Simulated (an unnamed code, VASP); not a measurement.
# Cross-check of C (Graphite) between VASP and the unnamed code, part 2 of 2

Aim: how closely do two programs agree when they are given the same cell, functional and k mesh? The cell is taken from a series of runs on this material, whose earlier steps may have relaxed, scaled, displaced or heated it; both programs get it as it stands.

VASP 6.6.1 and the unnamed code.

So far: The starting structure; the unnamed code: zone-centre phonons, RPBE.

## Step 3: VASP: zone-centre phonons, RPBE

Level of this step: RPBE; plane waves and PAW (C) (VASP).

The same cell, functional, mesh and smearing now go to VASP, with its own data sets.

Lines of VASP's logs that name or quote its potential files are left out.

INCAR

```
SYSTEM = C
PREC = Accurate
ENCUT = 600
EDIFF = 1E-08
NELM = 120
ISMEAR = 1
SIGMA = 0.2
LREAL = .FALSE.
ALGO = Normal
GGA = RP
NBANDS = 14
LORBIT = 11
LWAVE = .FALSE.
LCHARG = .FALSE.
ISIF = 2
IBRION = 8
LASPH = .TRUE.
GGA_COMPAT = .FALSE.
KPAR = 2
```

POSCAR

```
C
1.0
    2.4770676148      0.0000000000      0.0000000000
   -1.2385338074      2.1452034813      0.0000000000
    0.0000000000      0.0000000000      9.7768694701
C
4
Direct
    0.0000000000      0.0000000000      0.7500000000
    0.0000000000      0.0000000000      0.2500000000
    0.3333333333      0.6666666667      0.7500000000
    0.6666666667      0.3333333333      0.2500000000
```

KPOINTS

```
Automatic mesh
0
Gamma
24 24 6
0 0 0
```

The projector-augmented-wave data sets are C (PBE family, release 64).

Started as:

```console
$ mpirun -np 2 vasp_std
```

Numbers of over 12 decimals in the logs are rounded to 6 here.

Output:

```text
[banner, memory and clock lines left out]
running    2 mpi-ranks, on    1 nodes
 distrk:  each k-point on    1 cores,    2 groups
 distr:  one band on    1 cores,    1 groups

 POSCAR found type information on POSCAR C
 POSCAR found :  1 types and       4 ions
|                                                                             |
|               ----> ADVICE to this user running VASP <----                  |
|                                                                             |
|     You enforced a specific xc type in the INCAR file but a different       |
|     [... a line on the potential file left out ...]
|     I HOPE YOU KNOW WHAT YOU ARE DOING!                                     |
|                                                                             |

 LDA part: xc-table for (Slater+PW92), standard interpolation
 POSCAR, INCAR and KPOINTS ok, starting setup
 FFT: planning ... GRIDC
 FFT: planning ... GRID_SOFT
 FFT: planning ... GRID
 WAVECAR not read
 entering main loop
       N       E                     dE             d eps       ncg     rms          rms(c)
DAV:   1     0.705801382494E+02    0.70580E+02   -0.82207E+03  6832   0.112E+03
DAV:   2    -0.317527255709E+02   -0.10233E+03   -0.90969E+02  9390   0.221E+02
DAV:   3    -0.374869117840E+02   -0.57342E+01   -0.56750E+01  8866   0.532E+01
DAV:   4    -0.375738510448E+02   -0.86939E-01   -0.86851E-01  8544   0.770E+00
DAV:   5    -0.375759832342E+02   -0.21322E-02   -0.21313E-02  8892   0.116E+00    0.892E+00
DAV:   6    -0.359215527111E+02    0.16544E+01   -0.12909E+00  7750   0.726E+00    0.532E+00
DAV:   7    -0.352895787929E+02    0.63197E+00   -0.18151E+00  7522   0.860E+00    0.132E+00
DAV:   8    -0.353021563983E+02   -0.12578E-01   -0.43114E-02  7546   0.150E+00    0.124E-01
DAV:   9    -0.353016842875E+02    0.47211E-03   -0.11681E-03  8738   0.268E-01    0.899E-02
DAV:  10    -0.352998335561E+02    0.18507E-02   -0.27644E-03  7282   0.445E-01    0.350E-02
DAV:  11    -0.352998416750E+02   -0.81189E-05   -0.88005E-05  8086   0.548E-02    0.831E-03
DAV:  12    -0.352998354967E+02    0.61783E-05   -0.14992E-05  7696   0.311E-02    0.581E-03
DAV:  13    -0.352998343993E+02    0.10974E-05   -0.12938E-06  8650   0.757E-03    0.489E-04
DAV:  14    -0.352998344163E+02   -0.16965E-07   -0.28523E-08  8272   0.156E-03    0.278E-04
DAV:  15    -0.352998344562E+02   -0.39872E-07   -0.90495E-09  6464   0.749E-04    0.367E-05
DAV:  16    -0.352998344583E+02   -0.20850E-08   -0.96374E-10  6164   0.273E-04
   1 F= -.35299834E+02 E0= -.35299582E+02  d E =-.756112E-03
 Linear response reoptimize wavefunctions to high precision
DAV:   1    -0.352998344595E+02   -0.12328E-08   -0.18116E-10  5786   0.112E-04
DAV:   2    -0.352998344595E+02   -0.31832E-11   -0.30719E-11  4772   0.463E-05
 Linear response DOF=           4
 Linear response progress:
  Degree of freedom:   1/  4
       N       E                     dE             d eps       ncg     rms          rms(c)
RMM:   1    -0.128746139437E+00   -0.12875E+00    0.76710E-03 73875   0.231E+00
RMM:   2    -0.115012202592E+00    0.13734E-01    0.97645E-03 54806   0.511E-01    0.227E-01
RMM:   3    -0.115824558162E+00   -0.81236E-03    0.64193E-03 52064   0.180E-01    0.124E-01
RMM:   4    -0.116921304574E+00   -0.10967E-02    0.61114E-03 49322   0.177E-01    0.144E-02
RMM:   5    -0.117593876855E+00   -0.67257E-03   -0.71608E-04 58330   0.283E-02    0.195E-03
RMM:   6    -0.117530279864E+00    0.63597E-04   -0.46888E-05 59612   0.384E-03    0.783E-04
RMM:   7    -0.117518527689E+00    0.11752E-04    0.13054E-05 58648   0.117E-03    0.188E-04
RMM:   8    -0.117518118149E+00    0.40954E-06    0.23401E-05 61223   0.429E-04    0.360E-05
RMM:   9    -0.117519820479E+00   -0.17023E-05    0.39508E-06 62060   0.157E-04    0.994E-06
RMM:  10    -0.117519480803E+00    0.33968E-06    0.35206E-06 63437   0.811E-05    0.631E-06
RMM:  11    -0.117519458091E+00    0.22712E-07    0.30089E-07 60448   0.704E-05    0.400E-07
RMM:  12    -0.117519417055E+00    0.41035E-07   -0.18798E-07 59300   0.614E-05    0.398E-07
RMM:  13    -0.117519416047E+00    0.10087E-08   -0.10221E-06 40999   0.590E-05    0.341E-07
RMM:  14    -0.117519417386E+00   -0.13396E-08   -0.12047E-06 39207   0.587E-05    0.301E-08
 first order change of Fermi-energy  -0.90465E-05
 force on displaced ion       1 direction 1 : -51.676   0.008   0.000
 Linear response progress:
  Degree of freedom:   2/  4
       N       E                     dE             d eps       ncg     rms          rms(c)
RMM:   1    -0.141767133710E+00   -0.14177E+00    0.58876E-02 17195   0.204E+00
RMM:   2    -0.142238006307E+00   -0.47087E-03   -0.21232E-03 15142   0.302E-01    0.178E-01
RMM:   3    -0.142084510247E+00    0.15350E-03   -0.62881E-04 13358   0.156E-01    0.920E-02
RMM:   4    -0.142301103765E+00   -0.21659E-03   -0.30746E-04 14121   0.111E-01    0.196E-02
RMM:   5    -0.142124095152E+00    0.17701E-03   -0.23245E-05 15503   0.297E-02    0.266E-03
RMM:   6    -0.142118352998E+00    0.57422E-05   -0.48004E-07 17159   0.457E-03    0.973E-04
RMM:   7    -0.142109585226E+00    0.87678E-05   -0.10124E-07 15807   0.211E-03    0.312E-04
RMM:   8    -0.142116743390E+00   -0.71582E-05   -0.45516E-08 17251   0.126E-03    0.101E-04
RMM:   9    -0.142115420423E+00    0.13230E-05   -0.10669E-08 16751   0.248E-04    0.294E-05
RMM:  10    -0.142115548267E+00   -0.12784E-06   -0.27223E-08 17377   0.161E-04    0.744E-06
RMM:  11    -0.142115566785E+00   -0.18518E-07   -0.12053E-08 18499   0.770E-05    0.271E-06
RMM:  12    -0.142115543161E+00    0.23624E-07   -0.11394E-08 17396   0.679E-05    0.755E-07
RMM:  13    -0.142115547836E+00   -0.46747E-08   -0.22997E-08 16859   0.617E-05    0.162E-07
 first order change of Fermi-energy   0.51646E-05
 force on displaced ion       1 direction 3 :  -0.000   0.000 -16.303
 Linear response progress:
  Degree of freedom:   3/  4
       N       E                     dE             d eps       ncg     rms          rms(c)
RMM:   1    -0.128782029202E+00   -0.12878E+00    0.73189E-03 73926   0.231E+00
RMM:   2    -0.117914670475E+00    0.10867E-01   -0.19225E-02 54717   0.511E-01    0.227E-01
RMM:   3    -0.117348310770E+00    0.56636E-03   -0.87846E-03 51830   0.180E-01    0.124E-01
RMM:   4    -0.118359489920E+00   -0.10112E-02   -0.82361E-03 49138   0.177E-01    0.144E-02
RMM:   5    -0.117458239022E+00    0.90125E-03    0.67543E-04 58283   0.283E-02    0.196E-03
RMM:   6    -0.117522711374E+00   -0.64472E-04    0.63199E-05 59516   0.386E-03    0.783E-04
RMM:   7    -0.117517998713E+00    0.47127E-05    0.52843E-05 58587   0.117E-03    0.189E-04
RMM:   8    -0.117523924319E+00   -0.59256E-05    0.10686E-06 61226   0.432E-04    0.360E-05
RMM:   9    -0.117521679388E+00    0.22449E-05    0.19308E-05 62035   0.160E-04    0.992E-06
RMM:  10    -0.117522254798E+00   -0.57541E-06    0.90591E-06 63345   0.830E-05    0.620E-06
RMM:  11    -0.117522193039E+00    0.61759E-07    0.69616E-06 60540   0.721E-05    0.588E-07
RMM:  12    -0.117522227958E+00   -0.34919E-07    0.59556E-06 58849   0.630E-05    0.394E-07
RMM:  13    -0.117522254724E+00   -0.26766E-07    0.48902E-06 41137   0.607E-05    0.225E-07
RMM:  14    -0.117522255774E+00   -0.10504E-08    0.47319E-06 37308   0.604E-05    0.130E-07
RMM:  15    -0.117522257357E+00   -0.15830E-08    0.46619E-06 36111   0.603E-05    0.490E-08
 first order change of Fermi-energy  -0.75832E-06
 force on displaced ion       3 direction 1 : -51.646   0.004   0.000
 Linear response progress:
  Degree of freedom:   4/  4
       N       E                     dE             d eps       ncg     rms          rms(c)
RMM:   1    -0.141770469670E+00   -0.14177E+00    0.58865E-02 17191   0.204E+00
RMM:   2    -0.142240067566E+00   -0.46960E-03   -0.21426E-03 15121   0.302E-01    0.178E-01
RMM:   3    -0.142092789897E+00    0.14728E-03   -0.63216E-04 13301   0.156E-01    0.920E-02
RMM:   4    -0.142306990396E+00   -0.21420E-03   -0.30767E-04 14093   0.111E-01    0.196E-02
RMM:   5    -0.142126304879E+00    0.18069E-03   -0.23941E-05 15438   0.300E-02    0.271E-03
RMM:   6    -0.142122085147E+00    0.42197E-05   -0.49424E-07 17076   0.475E-03    0.986E-04
RMM:   7    -0.142112419095E+00    0.96661E-05   -0.11224E-07 15696   0.223E-03    0.314E-04
RMM:   8    -0.142119542848E+00   -0.71238E-05   -0.50098E-08 17226   0.128E-03    0.107E-04
RMM:   9    -0.142118120857E+00    0.14220E-05   -0.18310E-08 16780   0.264E-04    0.306E-05
RMM:  10    -0.142118276601E+00   -0.15574E-06   -0.73253E-08 17381   0.166E-04    0.769E-06
RMM:  11    -0.142118283885E+00   -0.72837E-08   -0.51288E-08 18470   0.820E-05    0.237E-06
 first order change of Fermi-energy   0.44692E-05
 force on displaced ion       3 direction 3 :  -0.000  -0.000 -16.296
 Linear response finished
```

Parts of OUTCAR (step 3):

```text
ion  position               nearest neighbor table
   1  0.000  0.000  0.750-   3 1.43   3 1.43   3 1.43
   2  0.000  0.000  0.250-   4 1.43   4 1.43   4 1.43
   3  0.333  0.667  0.750-   1 1.43   1 1.43   1 1.43
   4  0.667  0.333  0.250-   2 1.43   2 1.43   2 1.43

  LATTYP: Found a hexagonal cell.
 ALAT       =     2.4770676148
 C/A-ratio  =     3.9469530067

 Subroutine GETGRP returns: Found 24 space group operations
 (whereof 12 operations were pure point group operations)

The static configuration has the point symmetry D_3d.
 The point group associated with its full space group is D_6h.

 Found    244 irreducible k-points:

   k-points           NKPTS =    244   k-points in BZ     NKDIM =    244   number of bands    NBANDS=     14

   dimension x,y,z NGX =    20 NGY =   20 NGZ =   80
   dimension x,y,z NGXF=    40 NGYF=   40 NGZF=  160

   ENCUT  =  600.0 eV  44.10 Ry    6.64 a.u.   4.95  4.95 19.53*2*pi/ulx,y,z

   NELECT =      16.0000    total number of electrons

 k-points in reciprocal lattice and weights: Automatic mesh
   0.00000000  0.00000000  0.00000000       0.000
   0.04166667  0.00000000  0.00000000       0.002
   0.08333333  0.00000000  0.00000000       0.002
   0.12500000  0.00000000  0.00000000       0.002
   0.16666667 -0.00000000  0.00000000       0.002
   0.20833333 -0.00000000  0.00000000       0.002
   0.25000000  0.00000000  0.00000000       0.002
   0.29166667  0.00000000  0.00000000       0.002
   0.33333333 -0.00000000  0.00000000       0.002
[...]
0.33333333  0.29166667  0.50000000       0.003
   0.33333333  0.33333333  0.50000000       0.001

 average (electrostatic) potential at core
       1 -53.7330       2 -53.7330       3 -53.7328       4 -53.7328

  Total        0.0102097      0.0102097     -0.0809238     -0.0000000      0.0000000     -0.0000000
  in kB        0.3148605      0.3148605     -2.4956331     -0.0000000      0.0000000     -0.0000000
  external PRESSURE =      -0.6219707 kB  Pullay stress =       0.0000000 kB

  energy-cutoff  :      600.00
  volume of cell :       51.95
      direct lattice vectors                 reciprocal lattice vectors
     2.477067615  0.000000000  0.000000000     0.403703150  0.233078123  0.000000000
    -1.238533807  2.145203481  0.000000000     0.000000000  0.466156245  0.000000000
     0.000000000  0.000000000  9.776869470     0.000000000  0.000000000  0.102282229

 POSITION                                       TOTAL-FORCE (eV/Angst)
 -----------------------------------------------------------------------------------
      0.00000      0.00000      7.33265         0.000000      0.000000     -0.000000
      0.00000      0.00000      2.44422         0.000000     -0.000000     -0.000000
     -0.00000      1.43014      7.33265        -0.000000      0.000000      0.000000
      1.23853      0.71507      2.44422        -0.000000     -0.000000     -0.000000
 -----------------------------------------------------------------------------------
    total drift:                                0.000000     -0.000000     -0.000000

 Eigenvectors and eigenvalues of the dynamical matrix
 ----------------------------------------------------

   1 f  =   45.886163 THz   288.311264 2PiTHz 1530.597636 cm-1   189.769835 meV
             X         Y         Z           dx          dy          dz
      0.000000  0.000000  7.332652     0.500087    0.000002   -0.000000
      0.000000  0.000000  2.444217     0.500087    0.000002   -0.000000
     -0.000000  1.430136  7.332652    -0.499913   -0.000002    0.000000
      1.238534  0.715068  2.444217    -0.499913   -0.000002    0.000000

   2 f  =   45.886163 THz   288.311264 2PiTHz 1530.597636 cm-1   189.769835 meV
             X         Y         Z           dx          dy          dz
      0.000000  0.000000  7.332652    -0.000002    0.500087   -0.000000
      0.000000  0.000000  2.444217    -0.000002    0.500087    0.000000
     -0.000000  1.430136  7.332652     0.000002   -0.499913   -0.000000
      1.238534  0.715068  2.444217     0.000002   -0.499913    0.000000

   3 f  =   45.817194 THz   287.877923 2PiTHz 1528.297099 cm-1   189.484605 meV
             X         Y         Z           dx          dy          dz
      0.000000  0.000000  7.332652    -0.500060   -0.000003   -0.000000
      0.000000  0.000000  2.444217     0.500060    0.000003   -0.000000
     -0.000000  1.430136  7.332652     0.499940    0.000003    0.000000
      1.238534  0.715068  2.444217    -0.499940   -0.000003    0.000000

   4 f  =   45.817194 THz   287.877923 2PiTHz 1528.297099 cm-1   189.484605 meV
             X         Y         Z           dx          dy          dz
      0.000000  0.000000  7.332652     0.000003   -0.500060   -0.000000
      0.000000  0.000000  2.444217    -0.000003    0.500060    0.000000
     -0.000000  1.430136  7.332652    -0.000003    0.499940   -0.000000
      1.238534  0.715068  2.444217     0.000003   -0.499940    0.000000

   5 f  =   25.750351 THz   161.794228 2PiTHz  858.939258 cm-1   106.494847 meV
             X         Y         Z           dx          dy          dz
      0.000000  0.000000  7.332652     0.000000   -0.000000   -0.500035
      0.000000  0.000000  2.444217    -0.000000    0.000000   -0.500035
     -0.000000  1.430136  7.332652    -0.000000    0.000000    0.499965
      1.238534  0.715068  2.444217    -0.000000    0.000000    0.499965

   6 f  =   25.749172 THz   161.786817 2PiTHz  858.899914 cm-1   106.489969 meV
             X         Y         Z           dx          dy          dz
      0.000000  0.000000  7.332652     0.000000    0.000000   -0.500075
      0.000000  0.000000  2.444217    -0.000000   -0.000000    0.500075
     -0.000000  1.430136  7.332652    -0.000000   -0.000000    0.499925
      1.238534  0.715068  2.444217    -0.000000   -0.000000   -0.499925

   7 f  =    0.742791 THz     4.667095 2PiTHz   24.776851 cm-1     3.071937 meV
             X         Y         Z           dx          dy          dz
      0.000000  0.000000  7.332652     0.000000    0.000000   -0.499925
      0.000000  0.000000  2.444217    -0.000000   -0.000000    0.499925
     -0.000000  1.430136  7.332652     0.000000    0.000000   -0.500075
      1.238534  0.715068  2.444217    -0.000000   -0.000000    0.500075

   8 f  =    0.259910 THz     1.633062 2PiTHz    8.669662 cm-1     1.074901 meV
             X         Y         Z           dx          dy          dz
      0.000000  0.000000  7.332652     0.283326    0.411905    0.000000
      0.000000  0.000000  2.444217    -0.283326   -0.411905    0.000000
     -0.000000  1.430136  7.332652     0.283395    0.412005    0.000000
      1.238534  0.715068  2.444217    -0.283395   -0.412005    0.000000

   9 f  =    0.259910 THz     1.633062 2PiTHz    8.669662 cm-1     1.074901 meV
             X         Y         Z           dx          dy          dz
      0.000000  0.000000  7.332652     0.411905   -0.283326   -0.000000
      0.000000  0.000000  2.444217    -0.411905    0.283326   -0.000000
     -0.000000  1.430136  7.332652     0.412005   -0.283395   -0.000000
      1.238534  0.715068  2.444217    -0.412005    0.283395   -0.000000

  10 f/i=    0.001814 THz     0.011397 2PiTHz    0.060503 cm-1     0.007501 meV
             X         Y         Z           dx          dy          dz
      0.000000  0.000000  7.332652     0.000000   -0.000000    0.499965
      0.000000  0.000000  2.444217     0.000000   -0.000000    0.499965
     -0.000000  1.430136  7.332652     0.000000   -0.000000    0.500035
      1.238534  0.715068  2.444217     0.000000   -0.000000    0.500035

  11 f/i=    0.007941 THz     0.049895 2PiTHz    0.264883 cm-1     0.032841 meV
             X         Y         Z           dx          dy          dz
      0.000000  0.000000  7.332652    -0.120330   -0.485215   -0.000000
      0.000000  0.000000  2.444217    -0.120330   -0.485215   -0.000000
     -0.000000  1.430136  7.332652    -0.120372   -0.485383   -0.000000
      1.238534  0.715068  2.444217    -0.120372   -0.485383   -0.000000

  12 f/i=    0.007941 THz     0.049895 2PiTHz    0.264883 cm-1     0.032841 meV
             X         Y         Z           dx          dy          dz
      0.000000  0.000000  7.332652    -0.485215    0.120330    0.000000
      0.000000  0.000000  2.444217    -0.485215    0.120330    0.000000
     -0.000000  1.430136  7.332652    -0.485383    0.120372    0.000000
      1.238534  0.715068  2.444217    -0.485383    0.120372    0.000000

 ELASTIC MODULI CONTR FROM IONIC RELAXATION (kBar)
 Direction    XX          YY          ZZ          XY          YZ          ZX
 --------------------------------------------------------------------------------
 XX        -114.4906    114.4906     -0.0000     -0.0000     -0.0000      0.0000
 YY         114.4906   -114.4906      0.0000      0.0000      0.0000      0.0000
 ZZ          -0.0000      0.0000     -0.0000     -0.0000     -0.0000      0.0000
 XY          -0.0000      0.0000     -0.0000   -114.4906     -0.0000      0.0000
 YZ          -0.0000      0.0000     -0.0000     -0.0000     -0.0000      0.0000
 ZX           0.0000      0.0000      0.0000      0.0000      0.0000      0.0000
 --------------------------------------------------------------------------------
```

## Step 4: Side by side

Known differences besides the potentials themselves: the cutoff is 420 eV in the unnamed code and 600 eV in VASP; the unnamed code makes its cores anew for this functional, VASP keeps those of its PBE data sets. Total energies have different zeros and are not compared.

Zone-centre modes by rising frequency (cm⁻¹; imaginary ones negative):

```csv
program,modes
unnamed code,"0.0, 0.0, 0.0, 2.6, 2.6, 26.1, 860.4, 860.4, 1515.3, 1515.3, 1515.3, 1515.3"
VASP,"-0.3, -0.3, -0.1, 8.7, 8.7, 24.8, 858.9, 858.9, 1528.3, 1528.3, 1530.6, 1530.6"
```

The two lists differ in the order or number of single and degenerate modes, so they aren't paired one by one; the r.m.s. figure in the results sets the two lists side by side in order.

## Step 5: Results

```yaml
r_m_s_difference_of_the_optical_zone_centre_modes_each_program_s_sorted_by_frequency_zone_centre_phonons_rpbe: 9.9 cm⁻¹
```

The r.m.s. difference of the optical zone-centre modes, each program's sorted by frequency is 9.9 cm⁻¹ (zone-centre phonons, RPBE). How closely two codes agree says nothing of how well the functional describes the real material.

[Lines on the potential files, build, host, timing and source positions are cut from VASP's logs without a mark.]

[Logs are printed without paths, hosts, clocks, repeated set-up lines and the standing remarks that a program may print on its own settings, such as how far it seeks lower states.]

[Hosts, paths, dates, database ids (printed as entryN), source tags and the programs' standing remarks are cut or masked in the printed files.]

[VASP runs that did not converge can be left out without a line of their own.]
